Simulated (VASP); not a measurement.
# Li3Eu (Fm-3m) in VASP: single point with LDA

Aim: the single point of Li3Eu with LDA.

Everything below comes from runs of VASP 6.6.1. Logs are shortened: lines on timing, memory, paths and dates and some standing lists are left out, and cuts for length are marked.

## (1) The cell of the first run

Symmetry: Fm-3m, No. 225, cubic system. The conventional cell has a = 7.742 Å, b = 7.742 Å, c = 7.742 Å, α = 90.00°, β = 90.00°, γ = 90.00°. Li (site symmetry -43m) has 10 Li at 3.35 to 3.87 Å and 4 Eu at 3.35 Å within 4.4 Å. Li (site symmetry m-3m) has 8 Li at 3.35 Å and 6 Eu at 3.87 Å within 4.4 Å. Within 4.4 Å of Eu (site symmetry m-3m) lie 14 Li at 3.35 to 3.87 Å.

## (2) Single point, LDA, collinear spin, ferromagnetic start

Contents of INCAR:

```
SYSTEM = Li3Eu
PREC = Accurate
ENCUT = 520
EDIFF = 1E-6
ISMEAR = 0
SIGMA = 0.15
LREAL = .False.
LASPH = .True.
NELM = 150
ALGO = Normal
ISIF = 2
LWAVE = .False.
LCHARG = .True.
ISPIN = 2
MAGMOM = 0 0 0 7
LORBIT = 11
LMAXMIX = 6
GGA = CA
LELF = .True.
LVHAR = .True.
NBANDS = 25
```

Contents of KPOINTS:

```
Automatic mesh
0
Gamma
  6 6 6
  0 0 0
```

Contents of POSCAR:

```
Li3Eu
1.0
    0.0000000000      3.8707910000      3.8707910000
    3.8707910000      0.0000000000      3.8707910000
    3.8707910000      3.8707910000      0.0000000000
Li Eu
3 1
Direct
    0.2500000000      0.2500000000      0.2500000000
    0.7500000000      0.7500000000      0.7500000000
    0.5000000000      0.5000000000      0.5000000000
    0.0000000000      0.0000000000      0.0000000000
```

Potentials or basis: VASP PAW PBE potentials, release 64 (Li_sv, Eu).

Launch:

```sh
cat potpaw_PBE.64/Li_sv/POTCAR potpaw_PBE.64/Eu/POTCAR > POTCAR
mpirun -np 1 vasp_std > vasp.out
```

OUTCAR:

```text
SYSTEM = Li3Eu
   PREC = Accurate
   ENCUT = 520
   EDIFF = 1E-6
   ISMEAR = 0
   LREAL = .False.
   LASPH = .True.
   NELM = 150
   ISIF = 2
   ISPIN = 2
   LORBIT = 11
   GGA = CA

 ion  position               nearest neighbor table
   1  0.250  0.250  0.250-
   2  0.750  0.750  0.750-
   3  0.500  0.500  0.500-
   4  0.000  0.000  0.000-

  LATTYP: Found a face centered cubic cell.
 ALAT       =     7.7415820000

  Lattice vectors:

 A1 = (   0.0000000000,   3.8707910000,   3.8707910000)
 A2 = (   3.8707910000,   0.0000000000,   3.8707910000)
 A3 = (   3.8707910000,   3.8707910000,   0.0000000000)

Analysis of symmetry for initial positions (statically):
=====================================================================
 Subroutine PRICEL returns:
 Original cell was already a primitive cell.

 Routine SETGRP: Setting up the symmetry group for a
 face centered cubic supercell.

 Subroutine GETGRP returns: Found 48 space group operations
 (whereof 48 operations were pure point group operations)
 out of a pool of 48 trial point group operations.

The static configuration has the point symmetry O_h .

Analysis of symmetry for dynamics (positions and initial velocities):
=====================================================================
 Subroutine PRICEL returns:
 Original cell was already a primitive cell.

 Routine SETGRP: Setting up the symmetry group for a
 face centered cubic supercell.

 Subroutine GETGRP returns: Found 48 space group operations
 (whereof 48 operations were pure point group operations)
 out of a pool of 48 trial point group operations.

The dynamic configuration has the point symmetry O_h .

Analysis of structural, dynamic, and magnetic symmetry:
=====================================================================
 Subroutine PRICEL returns:
 Original cell was already a primitive cell.

 Routine SETGRP: Setting up the symmetry group for a
 face centered cubic supercell.

 Subroutine GETGRP returns: Found 48 space group operations
 (whereof 48 operations were pure point group operations)
 out of a pool of 48 trial point group operations.

The overall configuration has the point symmetry O_h .

 Subroutine INISYM returns: Found 48 space group operations
 (whereof 48 operations are pure point group operations),
 and found     1 'primitive' translations

----------------------------------------------------------------------------------------

                                     Primitive cell

  volume of cell :     115.9923

  direct lattice vectors                    reciprocal lattice vectors
     0.000000000  3.870791000  3.870791000    -0.129172564  0.129172564  0.129172564
     3.870791000  0.000000000  3.870791000     0.129172564 -0.129172564  0.129172564
     3.870791000  3.870791000  0.000000000     0.129172564  0.129172564 -0.129172564

  length of vectors
     5.474125129  5.474125129  5.474125129     0.223733445  0.223733445  0.223733445

  position of ions in fractional coordinates (direct lattice)
     0.250000000  0.250000000  0.250000000
     0.750000000  0.750000000  0.750000000
     0.500000000  0.500000000  0.500000000
     0.000000000  0.000000000  0.000000000

  ion indices of the primitive-cell ions
   primitive index   ion index
                 1           1
                 2           2
                 3           3
                 4           4

----------------------------------------------------------------------------------------

 KPOINTS: Automatic mesh

Automatic generation of k-mesh.
 Grid dimensions read from file:
 generate k-points for:    6    6    6

 Generating k-lattice:

  Cartesian coordinates                     Fractional coordinates (reciprocal lattice)
    -0.021528761  0.021528761  0.021528761     0.166666667  0.000000000  0.000000000
     0.021528761 -0.021528761  0.021528761     0.000000000  0.166666667  0.000000000
     0.021528761  0.021528761 -0.021528761     0.000000000  0.000000000  0.166666667

  Length of vectors
     0.037288907  0.037288907  0.037288907

  Shift w.r.t. Gamma in fractional coordinates (k-lattice)
     0.000000000  0.000000000  0.000000000

 Subroutine IBZKPT returns following result:
 ===========================================

 Found     16 irreducible k-points:

 Following reciprocal coordinates:
            Coordinates               Weight
  0.000000  0.000000  0.000000      1.000000
  0.166667  0.000000  0.000000      8.000000
  0.333333  0.000000  0.000000      8.000000
  0.500000  0.000000  0.000000      4.000000
  0.166667  0.166667  0.000000      6.000000
  0.333333  0.166667  0.000000     24.000000
[... 8 lines left out ...]
 -0.333333  0.333333  0.166667     24.000000
 -0.333333  0.500000  0.166667     12.000000
   k-points           NKPTS =     16   k-points in BZ     NKDIM =     16   number of bands    NBANDS=     25
   number of dos      NEDOS =    301   number of ions     NIONS =      4
   total plane-waves  NPLWV =  74088
   dimension x,y,z NGX =    42 NGY =   42 NGZ =   42
   dimension x,y,z NGXF=    84 NGYF=   84 NGZF=   84
   ions per type =               3   1
   NGX,Y,Z   is equivalent  to a cutoff of  12.76, 12.76, 12.76 a.u.
   NGXF,Y,Z  is equivalent  to a cutoff of  25.51, 25.51, 25.51 a.u.
 SYSTEM =  Li3Eu
   PREC   = accura    normal or accurate (medium, high low for compatibility)
   ISTART =      0    job   : 0-new  1-cont  2-samecut
   ICHARG =      2    charge: 1-file 2-atom 10-const
   ISPIN  =      2    spin polarized calculation?
   LNONCOLLINEAR =      F non collinear calculations
   LSORBIT =      F    spin-orbit coupling
   LASPH  =      T    aspherical Exc in radial PAW
   ENCUT  =  520.0 eV  38.22 Ry    6.18 a.u.  10.18 10.18 10.18*2*pi/ulx,y,z
   NELM   =    150;   NELMIN=  2; NELMDL= -5     # of ELM steps
   EDIFF  = 0.1E-05   stopping-criterion for ELM
   LREAL  =      F    real-space projection
   EDIFFG = 0.1E-04   stopping-criterion for IOM
   NSW    =      0    number of steps for IOM
   IBRION =     -1    ionic relax: 0-MD 1-quasi-New 2-CG
   NFREE  =      0    steps in history (QN), initial steepest desc. (CG)
   ISIF   =      2    stress and relaxation
   ISYM   =      2    0-nonsym 1-usesym 2-fastsym
   POTIM  = 0.5000    time-step for ionic-motion
   TEBEG  =    0.0;   TEEND  =   0.0 temperature during run
   PSTRESS=    0.0 pullay stress
   NELECT =      26.0000    total number of electrons
   NUPDOWN=      -1.0000    fix difference up-down
   EMIN   =  10.00;   EMAX   =-10.00  energy-range for DOS
   EFERMI =   0.00;   METHOD = LEGACY
   ISMEAR =     0;   SIGMA  =   0.15  broadening in eV -4-tet -1-fermi 0-gaus
   EFERMI_NEDOS =   21; number of points for ismear=-14 and -15
   IALGO  =     38    algorithm
   IMIX   =      4    mixing-type and parameters
     AMIX     =   0.40;   BMIX     =  1.00
     AMIX_MAG =   1.60;   BMIX_MAG =  1.00
  volume/ion in A,a.u.               =      29.00       195.69
  Fermi-wavevector in a.u.,A,eV,Ry     =   0.994465  1.879267 13.455630  0.988961
  Thomas-Fermi vector in A             =   2.126418
   LORBIT       =     11    0 simple, 1 ext, 2 COOP (PROOUT), +10 PAW based schemes
   GGA     = CA    functional components
   LHFCALC =     F    Hartree Fock is set to
   AEXX    =    0.0000 exact exchange contribution
   IVDW    =     0    specifies the selected vdW correction
   LEPSILON=     F    determine dielectric tensor
   LRPA    =     F    only Hartree local field effects (RPA)
 spin polarized calculation
 Gauss-broadening in eV      SIGMA  =   0.15
  energy-cutoff  :      520.00
  volume of cell :      115.99
 maximum number of plane-waves:      3143
 NGX is ok and might be reduce to    42
   NGX = 21   NGY = 21   NGZ = 21

 number of electron      26.0000022 magnetization       7.4992860

 Free energy of the ion-electron system (eV)
  ---------------------------------------------------
  ext. energy  EPLUGINS =         0.00000000
  ---------------------------------------------------
  free energy    TOTEN  =       -16.87744951 eV

  energy without entropy =      -16.83622451  energy(sigma->0) =      -16.85683701

 E-fermi :   0.6285     XC(G=0):  -7.5756

 val. band max:        0.6163606502   @ k =   0.3333   0.3333   0.0000
 cond. band min:       0.7788999518   @ k =   0.1667   0.1667   0.0000
 fundamental gap:      0.1625393016
 Fermi energy:         0.6284730722

 spin component 1

 k-point     1 :       0.0000    0.0000    0.0000
  band No.  band energies     occupation
      1     -45.0220      1.00000
      2     -45.0208      1.00000
      3     -44.8145      1.00000
      4     -40.8076      1.00000
      5     -19.7554      1.00000
      6     -19.7554      1.00000
[... 17 lines left out ...]
     24       5.8687      0.00000
     25       5.8727      0.00000
[... 396 lines left out ...]
      2     -45.0213      1.00000
      3     -44.8146      1.00000
      4     -40.8075      1.00000
      5     -19.7641      1.00000
      6     -19.7615      1.00000
[... 17 lines left out ...]
     24       6.2222      0.00000
     25       7.0496      0.00000
 Fermi energy:         0.6284730722

 spin component 2

 k-point     1 :       0.0000    0.0000    0.0000
  band No.  band energies     occupation
      1     -44.9958      1.00000
      2     -44.9946      1.00000
      3     -44.8080      1.00000
      4     -37.9522      1.00000
      5     -17.6085      1.00000
      6     -17.6085      1.00000
[... 17 lines left out ...]
     24       6.3979      0.00000
     25       6.3987      0.00000
[... 397 lines left out ...]
      3     -44.8080      1.00000
      4     -37.9520      1.00000
      5     -17.6218      1.00000
      6     -17.6178      1.00000
[... 17 lines left out ...]
     24       6.9400      0.00000
     25       7.6241      0.00000

------------------------ aborting loop because EDIFF is reached ----------------------------------------

  FORCE on cell =-STRESS in cart. coord.  units (eV):
  Direction    XX          YY          ZZ          XY          YZ          ZX
  --------------------------------------------------------------------------------------
  -------------------------------------------------------------------------------------
  Total       -1.2911160     -1.2911160     -1.2911160     -0.0000000     -0.0000000      0.0000000
  in kB      -17.8339146    -17.8339146    -17.8339146     -0.0000000     -0.0000000      0.0000000
  external PRESSURE =     -17.8339146 kB  Pullay stress =       0.0000000 kB

 VOLUME and BASIS-vectors are now :
 -----------------------------------------------------------------------------
  energy-cutoff  :      520.00
  volume of cell :      115.99
      direct lattice vectors                 reciprocal lattice vectors
     0.000000000  3.870791000  3.870791000    -0.129172564  0.129172564  0.129172564
     3.870791000  0.000000000  3.870791000     0.129172564 -0.129172564  0.129172564
     3.870791000  3.870791000  0.000000000     0.129172564  0.129172564 -0.129172564

 POSITION                                       TOTAL-FORCE (eV/Angst)
 -----------------------------------------------------------------------------------
      1.93540      1.93540      1.93540        -0.000000      0.000000     -0.000000
      5.80619      5.80619      5.80619         0.000000     -0.000000      0.000000
      3.87079      3.87079      3.87079        -0.000000     -0.000000      0.000000
      0.00000      0.00000      0.00000        -0.000000     -0.000000      0.000000
 -----------------------------------------------------------------------------------
    total drift:                               -0.000000      0.000000      0.000000

  FREE ENERGIE OF THE ION-ELECTRON SYSTEM (eV)
  ---------------------------------------------------
  free  energy   TOTEN  =       -16.8774495149 eV

  energy  without entropy=      -16.8362245146  energy(sigma->0) =      -16.85683701

 total charge

# of ion       s       p       d       f       tot
--------------------------------------------------
    1        2.036   0.048   0.000   0.000   2.084
    2        2.036   0.048   0.000   0.000   2.084
    3        2.027   0.044   0.000   0.000   2.072
    4        2.063   5.681   0.230   6.702  14.676
--------------------------------------------------
tot          8.163   5.822   0.230   6.702  20.916

 magnetization (x)

# of ion       s       p       d       f       tot
--------------------------------------------------
    1        0.004   0.008   0.000   0.000   0.012
    2        0.004   0.008   0.000   0.000   0.012
    3       -0.001   0.006   0.000   0.000   0.005
    4       -0.001  -0.083   0.105   6.700   6.721
--------------------------------------------------
tot          0.007  -0.061   0.105   6.700   6.750
```

Run time: 4.5 min. Hardware: 1 thread of Intel Xeon 8481C, shared host; peak memory 0.28 GiB.

What came out:

* Free energy: -16.8774 eV
* Net moment: 7.50 μB per cell
* Site moments: Li +0.01; Eu +6.72 μB
* Valence electrons inside the program's atomic spheres: Li 2.08, 2.07 (each value once); Eu 14.68

Caveat: the cutoff is under 1.25 times the usual one of these potentials, so pressure, stress and relaxed cells hold a basis-set (Pulay) error; the PAW data sets were made with another functional, which shifts forces and pressure a little; spin-orbit coupling is left out, which moves the levels of the heavy elements; semilocal functionals describe open f shells poorly, which spoils levels, moments and volumes. The state reached can hang on the start; a lower one may exist.
